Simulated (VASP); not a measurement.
# HfGeTe (P4/nmm) in VASP: notebook, part 3 of 3

VASP 6.6.1. Earlier steps stand in the parts before.

### 4 Single point, PBEsol (biaxial strain in the a-b plane: +1.5 %)

Input file INCAR:

```
SYSTEM = HfGeTe
  PREC = Accurate
  ENCUT = 520
  EDIFF = 1E-6
  ISMEAR = 0
  SIGMA = 0.1
  LREAL = .FALSE.
  LASPH = .TRUE.
  NELM = 80
  ALGO = Normal
  ISIF = 2
  LWAVE = .FALSE.
  LCHARG = .FALSE.
  GGA = PS
  NBANDS = 39
```

Input file KPOINTS:

```
regular mesh
0
G
  10 10 4
  0 0 0
```

Input file POSCAR:

```
HfGeTe
1.0
    3.8955585960      0.0000000000      0.0000000000
    0.0000000000      3.8955585960      0.0000000000
    0.0000000000      0.0000000000      8.3679664499
Hf Ge Te
2 2 2
Direct
    0.0000000000      0.5000000000      0.2470326207
    0.5000000000      0.0000000000      0.7529673793
    0.0000000000      0.0000000000      0.0000000000
    0.5000000000      0.5000000000      0.0000000000
    0.0000000000      0.5000000000      0.6206532513
    0.5000000000      0.0000000000      0.3793467487
```

Potentials or basis: VASP PAW PBE potentials, release 64 (Hf_pv, Ge_d, Te).

On the command line:

```console
$ cat potpaw_PBE.64/Hf_pv/POTCAR potpaw_PBE.64/Ge_d/POTCAR potpaw_PBE.64/Te/POTCAR > POTCAR
$ mpirun -np 1 vasp_std > vasp.out
```

OUTCAR:

```text
SYSTEM = HfGeTe
   PREC = Accurate
   ENCUT = 520
   EDIFF = 1E-6
   ISMEAR = 0
   LREAL = .FALSE.
   LASPH = .TRUE.
   NELM = 80
   ISIF = 2
   GGA = PS

 ion  position               nearest neighbor table
   1  0.000  0.500  0.247-   3 2.84   4 2.84   3 2.84   4 2.84   6 2.97   6 2.97   6 2.97   6 2.97
                             5 3.13
   2  0.500  0.000  0.753-   3 2.84   4 2.84   4 2.84   3 2.84   5 2.97   5 2.97   5 2.97   5 2.97
                             6 3.13
   3  0.000  0.000  0.000-   4 2.75   4 2.75   4 2.75   4 2.75   2 2.84   2 2.84   1 2.84   1 2.84

   4  0.500  0.500  0.000-   3 2.75   3 2.75   3 2.75   3 2.75   2 2.84   1 2.84   1 2.84   2 2.84

   5  0.000  0.500  0.621-   2 2.97   2 2.97   2 2.97   2 2.97   1 3.13   6 3.42   6 3.42   6 3.42
                             6 3.42
   6  0.500  0.000  0.379-   1 2.97   1 2.97   1 2.97   1 2.97   2 3.13   5 3.42   5 3.42   5 3.42
                             5 3.42

  LATTYP: Found a simple tetragonal cell.
 ALAT       =     3.8955585960
 C/A-ratio  =     2.1480787013

  Lattice vectors:

 A1 = (   3.8955585960,   0.0000000000,   0.0000000000)
 A2 = (   0.0000000000,   3.8955585960,   0.0000000000)
 A3 = (   0.0000000000,   0.0000000000,   8.3679664499)

Analysis of symmetry for initial positions (statically):
=====================================================================
 Subroutine PRICEL returns:
 Original cell was already a primitive cell.

 Routine SETGRP: Setting up the symmetry group for a
 simple tetragonal supercell.

 Subroutine GETGRP returns: Found 16 space group operations
 (whereof  8 operations were pure point group operations)
 out of a pool of 16 trial point group operations.

The static configuration has the point symmetry D_2d.
 The point group associated with its full space group is D_4h.

Analysis of symmetry for dynamics (positions and initial velocities):
=====================================================================
 Subroutine PRICEL returns:
 Original cell was already a primitive cell.

 Routine SETGRP: Setting up the symmetry group for a
 simple tetragonal supercell.

 Subroutine GETGRP returns: Found 16 space group operations
 (whereof  8 operations were pure point group operations)
 out of a pool of 16 trial point group operations.

The dynamic configuration has the point symmetry D_2d.
 The point group associated with its full space group is D_4h.

 Subroutine INISYM returns: Found 16 space group operations
 (whereof  8 operations are pure point group operations),
 and found     1 'primitive' translations

----------------------------------------------------------------------------------------

                                     Primitive cell

  volume of cell :     126.9870

  direct lattice vectors                    reciprocal lattice vectors
     3.895558596  0.000000000  0.000000000     0.256702595  0.000000000  0.000000000
     0.000000000  3.895558596  0.000000000     0.000000000  0.256702595  0.000000000
     0.000000000  0.000000000  8.367966450     0.000000000  0.000000000  0.119503347

  length of vectors
     3.895558596  3.895558596  8.367966450     0.256702595  0.256702595  0.119503347

  position of ions in fractional coordinates (direct lattice)
     0.000000000  0.500000000  0.247032621
     0.500000000  0.000000000  0.752967379
     0.000000000  0.000000000  0.000000000
     0.500000000  0.500000000  0.000000000
     0.000000000  0.500000000  0.620653251
     0.500000000  0.000000000  0.379346749
[... 38 lines left out ...]
  0.000000  0.000000  0.000000      1.000000
  0.100000  0.000000  0.000000      4.000000
  0.200000  0.000000  0.000000      4.000000
  0.300000  0.000000  0.000000      4.000000
  0.400000  0.000000  0.000000      4.000000
  0.500000  0.000000  0.000000      2.000000
[... 16 lines left out ...]
  0.100000  0.000000  0.250000      8.000000
  0.200000  0.000000  0.250000      8.000000
 [... further k-points ...]
   k-points           NKPTS =     63   k-points in BZ     NKDIM =     63   number of bands    NBANDS=     39
   number of dos      NEDOS =    301   number of ions     NIONS =      6
   total plane-waves  NPLWV =  57600
   dimension x,y,z NGX =    30 NGY =   30 NGZ =   64
   dimension x,y,z NGXF=    60 NGYF=   60 NGZF=  128
   ions per type =               2   2   2
   NGX,Y,Z   is equivalent  to a cutoff of  12.80, 12.80, 12.71 a.u.
   NGXF,Y,Z  is equivalent  to a cutoff of  25.61, 25.61, 25.43 a.u.
 SYSTEM =  HfGeTe
   PREC   = accura    normal or accurate (medium, high low for compatibility)
   ISTART =      0    job   : 0-new  1-cont  2-samecut
   ICHARG =      2    charge: 1-file 2-atom 10-const
   ISPIN  =      1    spin polarized calculation?
   LNONCOLLINEAR =      F non collinear calculations
   LSORBIT =      F    spin-orbit coupling
   LASPH  =      T    aspherical Exc in radial PAW
   ENCUT  =  520.0 eV  38.22 Ry    6.18 a.u.   7.24  7.24 15.56*2*pi/ulx,y,z
   NELM   =     80;   NELMIN=  2; NELMDL= -5     # of ELM steps
   EDIFF  = 0.1E-05   stopping-criterion for ELM
   LREAL  =      F    real-space projection
   EDIFFG = 0.1E-04   stopping-criterion for IOM
   NSW    =      0    number of steps for IOM
   IBRION =     -1    ionic relax: 0-MD 1-quasi-New 2-CG
   NFREE  =      0    steps in history (QN), initial steepest desc. (CG)
   ISIF   =      2    stress and relaxation
   ISYM   =      2    0-nonsym 1-usesym 2-fastsym
   POTIM  = 0.5000    time-step for ionic-motion
   TEBEG  =    0.0;   TEEND  =   0.0 temperature during run
   PSTRESS=    0.0 pullay stress
   NELECT =      60.0000    total number of electrons
   NUPDOWN=      -1.0000    fix difference up-down
   EMIN   =  10.00;   EMAX   =-10.00  energy-range for DOS
   EFERMI =   0.00;   METHOD = LEGACY
   ISMEAR =     0;   SIGMA  =   0.10  broadening in eV -4-tet -1-fermi 0-gaus
   EFERMI_NEDOS =   21; number of points for ismear=-14 and -15
   IALGO  =     38    algorithm
   IMIX   =      4    mixing-type and parameters
     AMIX     =   0.40;   BMIX     =  1.00
     AMIX_MAG =   1.60;   BMIX_MAG =  1.00
  volume/ion in A,a.u.               =      21.16       142.83
  Fermi-wavevector in a.u.,A,eV,Ry     =   1.275084  2.409559 22.120883  1.625839
  Thomas-Fermi vector in A             =   2.407816
   LORBIT       =      0    0 simple, 1 ext, 2 COOP (PROOUT), +10 PAW based schemes
   GGA     = PS    functional components
   LHFCALC =     F    Hartree Fock is set to
   AEXX    =    0.0000 exact exchange contribution
   IVDW    =     0    specifies the selected vdW correction
   LEPSILON=     F    determine dielectric tensor
   LRPA    =     F    only Hartree local field effects (RPA)
 non-spin polarized calculation
 Gauss-broadening in eV      SIGMA  =   0.10
  energy-cutoff  :      520.00
  volume of cell :      126.99
 maximum number of plane-waves:      3456
 NGX is ok and might be reduce to    30
   NGX = 15   NGY = 15   NGZ = 31

 number of electron      60.0000048 magnetization

 Free energy of the ion-electron system (eV)
  ---------------------------------------------------
  ext. energy  EPLUGINS =         0.00000000
  ---------------------------------------------------
  free energy    TOTEN  =       -42.36407529 eV

  energy without entropy =      -42.35651693  energy(sigma->0) =      -42.36029611

 E-fermi :   7.7751     XC(G=0): -11.3014

 val. band max:        7.7512730903   @ k =   0.2000   0.2000   0.0000
 cond. band min:       7.7957590564   @ k =   0.3000   0.1000   0.0000
 fundamental gap:      0.0444859661
 Fermi energy:         7.7751033629

 k-point     1 :       0.0000    0.0000    0.0000
  band No.  band energies     occupation
      1     -23.6052      2.00000
      2     -23.6052      2.00000
      3     -23.6046      2.00000
      4     -23.6046      2.00000
      5     -23.5465      2.00000
      6     -23.5333      2.00000
[... 997 lines left out ...]
     38      11.0907      0.00000
     39      11.8168      0.00000

 [... further k-points ...]
[... 5 lines left out ...]
  --------------------------------------------------------------------------------------
  -------------------------------------------------------------------------------------
  Total       -2.4130066     -2.4130066     -0.4505734      0.0000000      0.0000000      0.0000000
  in kB      -30.4445587    -30.4445587     -5.6848198      0.0000000      0.0000000      0.0000000
  external PRESSURE =     -22.1913124 kB  Pullay stress =       0.0000000 kB

 VOLUME and BASIS-vectors are now :
 -----------------------------------------------------------------------------
  energy-cutoff  :      520.00
  volume of cell :      126.99
      direct lattice vectors                 reciprocal lattice vectors
     3.895558596  0.000000000  0.000000000     0.256702595  0.000000000  0.000000000
     0.000000000  3.895558596  0.000000000     0.000000000  0.256702595  0.000000000
     0.000000000  0.000000000  8.367966450     0.000000000  0.000000000  0.119503347

 POSITION                                       TOTAL-FORCE (eV/Angst)
 -----------------------------------------------------------------------------------
      0.00000      1.94778      2.06716         0.000000      0.000000      0.106556
      1.94778      0.00000      6.30081         0.000000     -0.000000     -0.106556
      0.00000      0.00000      0.00000         0.000000      0.000000      0.000000
      1.94778      1.94778      0.00000         0.000000     -0.000000      0.000000
      0.00000      1.94778      5.19361         0.000000      0.000000      0.030534
      1.94778      0.00000      3.17436         0.000000      0.000000     -0.030534
 -----------------------------------------------------------------------------------
    total drift:                                0.000000      0.000000      0.000000

  FREE ENERGIE OF THE ION-ELECTRON SYSTEM (eV)
  ---------------------------------------------------
  free  energy   TOTEN  =       -42.3640752896 eV

  energy  without entropy=      -42.3565169337  energy(sigma->0) =      -42.36029611
```

Run time: 4.8 min. Hardware: 1 thread of Oxide Virtual Turin-like, shared host; peak memory 0.39 GiB.

What came out:

| Quantity | Value |
| --- | --- |
| Free energy | -42.3641 eV |
| Pressure | -2.2 GPa |
| Largest force | 0.107 eV/Å |
| Band gap on the k mesh | zero (band 30 reaches 8.04 eV, above the bottom of band 31 at 7.68 eV) |

Forces on the atoms (eV/Å):
```
Hf   0.000  0.000  0.107
Hf   0.000  0.000 -0.107
Ge   0.000  0.000  0.000
Ge   0.000  0.000  0.000
Te   0.000  0.000  0.031
Te   0.000  0.000 -0.031
```

Stress tensor (GPa, compression positive):
```
-3.04  0.00  0.00
 0.00 -3.04  0.00
 0.00  0.00 -0.57
```

Caveat: the cell differs from its parent crystal (biaxial strain in the a-b plane: +1.5 %); the PAW data sets were made with another functional, which shifts forces and pressure a little; spin-orbit coupling is left out, which moves the levels of the heavy elements.

### 5 Overview

```csv
cell,gap on the mesh (eV),pressure (GPa),largest force (eV/Å)
"a = 3.838, b = 3.838, c = 8.444 Å, 6 atoms",none,-0.2,0.01
"a = 3.896, b = 3.896, c = 8.345 Å, 6 atoms",none,-2.0,0.01
"a = 3.896, b = 3.896, c = 8.368 Å, 6 atoms",none,-2.2,0.11
```

Alike in all rows: task single point; level PBEsol; potentials or basis VASP PAW PBE potentials, release 64 (Hf_pv, Ge_d, Te); no spin polarisation; k mesh 10 × 10 × 4; cutoff (eV) 520; smearing gaussian 0.1 eV.

Caveats: the PAW data sets were made with another functional, which shifts forces and pressure a little; spin-orbit coupling is left out, which moves the levels of the heavy elements.

Absolute energies hang on the potentials; compare differences alone.
